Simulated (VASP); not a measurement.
# NaAg2 (Fd-3m) in VASP: further runs, part 2 of 2

VASP 6.6.1.

## 3. Electric field gradients, PBE

Input file INCAR:

```
SYSTEM = NaAg2
PREC = Accurate
ENCUT = 520
EDIFF = 1E-8
ISMEAR = -1
SIGMA = 0.08
LREAL = .FALSE.
LASPH = .TRUE.
NELM = 100
ALGO = Normal
ISIF = 2
LWAVE = .FALSE.
LCHARG = .FALSE.
GGA = PE
LEFG = .TRUE.
NBANDS = 38
```

Input file KPOINTS:

```
Automatic mesh
0
G
  6 6 6
  0 0 0
```

Input file POSCAR:

```
NaAg2
1.0
    0.0000000000      3.9615000000      3.9615000000
    3.9615000000      0.0000000000      3.9615000000
    3.9615000000      3.9615000000      0.0000000000
Na Ag
2 4
Direct
    0.5000000000      0.5000000000      0.5000000000
    0.7500000000      0.7500000000      0.7500000000
    0.1250000000      0.1250000000      0.1250000000
    0.6250000000      0.1250000000      0.1250000000
    0.1250000000      0.1250000000      0.6250000000
    0.1250000000      0.6250000000      0.1250000000
```

Potentials or basis: VASP PAW PBE potentials, release 64 (Na_pv, Ag).

Command:

```sh
> cat potpaw_PBE.64/Na_pv/POTCAR potpaw_PBE.64/Ag/POTCAR > POTCAR
> mpirun -np 1 vasp_std > vasp.out
```

OUTCAR:

```text
SYSTEM = NaAg2
   PREC = Accurate
   ENCUT = 520
   EDIFF = 1E-8
   ISMEAR = -1
   LREAL = .FALSE.
   LASPH = .TRUE.
   NELM = 100
   ISIF = 2
   GGA = PE

 ion  position               nearest neighbor table
   1  0.500  0.500  0.500-
   2  0.750  0.750  0.750-
   3  0.125  0.125  0.125-   4 2.80   5 2.80   6 2.80   5 2.80   6 2.80   4 2.80
   4  0.625  0.125  0.125-   3 2.80   5 2.80   6 2.80   3 2.80   5 2.80   6 2.80
   5  0.125  0.125  0.625-   3 2.80   3 2.80   4 2.80   6 2.80   6 2.80   4 2.80
   6  0.125  0.625  0.125-   3 2.80   5 2.80   3 2.80   4 2.80   5 2.80   4 2.80

  LATTYP: Found a face centered cubic cell.
 ALAT       =     7.9230000000

  Lattice vectors:

 A1 = (   0.0000000000,   3.9615000000,   3.9615000000)
 A2 = (   3.9615000000,   0.0000000000,   3.9615000000)
 A3 = (   3.9615000000,   3.9615000000,   0.0000000000)

Analysis of symmetry for initial positions (statically):
=====================================================================
 Subroutine PRICEL returns:
 Original cell was already a primitive cell.

 Routine SETGRP: Setting up the symmetry group for a
 face centered cubic supercell.

 Subroutine GETGRP returns: Found 48 space group operations
 (whereof 24 operations were pure point group operations)
 out of a pool of 48 trial point group operations.

The static configuration has the point symmetry T_d .
 The point group associated with its full space group is O_h .

[... 829 lines left out ...]
  -------------------------------------------------------------------------------------
  Total        1.3739147      1.3739147      1.3739147      0.0000000      0.0000000      0.0000000
  in kB       17.7035912     17.7035912     17.7035912      0.0000000      0.0000000      0.0000000
  external PRESSURE =      17.7035912 kB  Pullay stress =       0.0000000 kB

 VOLUME and BASIS-vectors are now :
 -----------------------------------------------------------------------------
  energy-cutoff  :      520.00
  volume of cell :      124.34
      direct lattice vectors                 reciprocal lattice vectors
     0.000000000  3.961500000  3.961500000    -0.126214818  0.126214818  0.126214818
     3.961500000  0.000000000  3.961500000     0.126214818 -0.126214818  0.126214818
     3.961500000  3.961500000  0.000000000     0.126214818  0.126214818 -0.126214818

 POSITION                                       TOTAL-FORCE (eV/Angst)
 -----------------------------------------------------------------------------------
      3.96150      3.96150      3.96150        -0.000000      0.000000     -0.000000
      5.94225      5.94225      5.94225         0.000000     -0.000000      0.000000
      0.99038      0.99038      0.99038        -0.000000     -0.000000      0.000000
      0.99038      2.97113      2.97113        -0.000000     -0.000000      0.000000
      2.97113      2.97113      0.99038        -0.000000     -0.000000      0.000000
      2.97113      0.99038      2.97113        -0.000000     -0.000000      0.000000
 -----------------------------------------------------------------------------------
    total drift:                                0.000000      0.000000      0.000000

  FREE ENERGIE OF THE ION-ELECTRON SYSTEM (eV)
  ---------------------------------------------------
  free  energy   TOTEN  =       -14.1159564842 eV

  energy  without entropy=      -14.0846784580  energy(sigma->0) =      -14.10031747

 Electric field gradients (V/A^2)
---------------------------------------------------------------------
 ion       V_xx      V_yy      V_zz      V_xy      V_xz      V_yz
---------------------------------------------------------------------
   1       0.000     0.000     0.000    -0.003    -0.003    -0.003
   2       0.000     0.000     0.000    -0.003    -0.003    -0.003
   3      -0.000    -0.000     0.000   -57.619   -57.619   -57.619
   4      -0.001     0.000     0.000    57.622    57.622   -57.620
   5       0.000     0.000    -0.001   -57.620    57.622    57.622
   6       0.000    -0.001     0.000    57.622   -57.620    57.622
---------------------------------------------------------------------

 Electric field gradients after diagonalization (V/A^2)
 (convention: |V_zz| > |V_xx| > |V_yy|)
----------------------------------------------------------------------
 ion       V_xx      V_yy      V_zz     asymmetry (V_yy - V_xx)/ V_zz
----------------------------------------------------------------------
   1       0.003     0.003    -0.006       0.000
   2       0.003     0.003    -0.006       0.000
   3      57.619    57.619  -115.238       0.000
   4      57.623    57.620  -115.243       0.000
   5      57.623    57.620  -115.243       0.000
   6      57.623    57.620  -115.243       0.000
----------------------------------------------------------------------

           NMR quadrupolar parameters

 Cq : quadrupolar parameter    Cq=e*Q*V_zz/h
 eta: asymmetry parameters     (V_yy - V_xx)/ V_zz
 Q  : nuclear electric quadrupole moment in mb (millibarn)
----------------------------------------------------------------------
 ion       Cq(MHz)       eta       Q (mb)
----------------------------------------------------------------------
   1      -0.000       0.000       1.000
   2      -0.000       0.000       1.000
   3      -0.279       0.000       1.000
   4      -0.279       0.000       1.000
   5      -0.279       0.000       1.000
   6      -0.279       0.000       1.000
----------------------------------------------------------------------
```

Wall time 37 s (1 thread of Intel Xeon 6975P-C (Granite Rapids), shared host); peak memory 0.28 GiB.

Results:

* Free energy: -14.1160 eV
* Pressure: 1.8 GPa
* Band gap on the k mesh: none (metal or under the smearing width)

Electric field gradients, principal values (V/Å²):
```
atom     Vxx     Vyy       Vzz
1 Na   0.003   0.003    -0.006
2 Na   0.003   0.003    -0.006
3 Ag  57.619  57.619  -115.238
4 Ag  57.620  57.623  -115.243
5 Ag  57.620  57.623  -115.243
6 Ag  57.620  57.623  -115.243
```
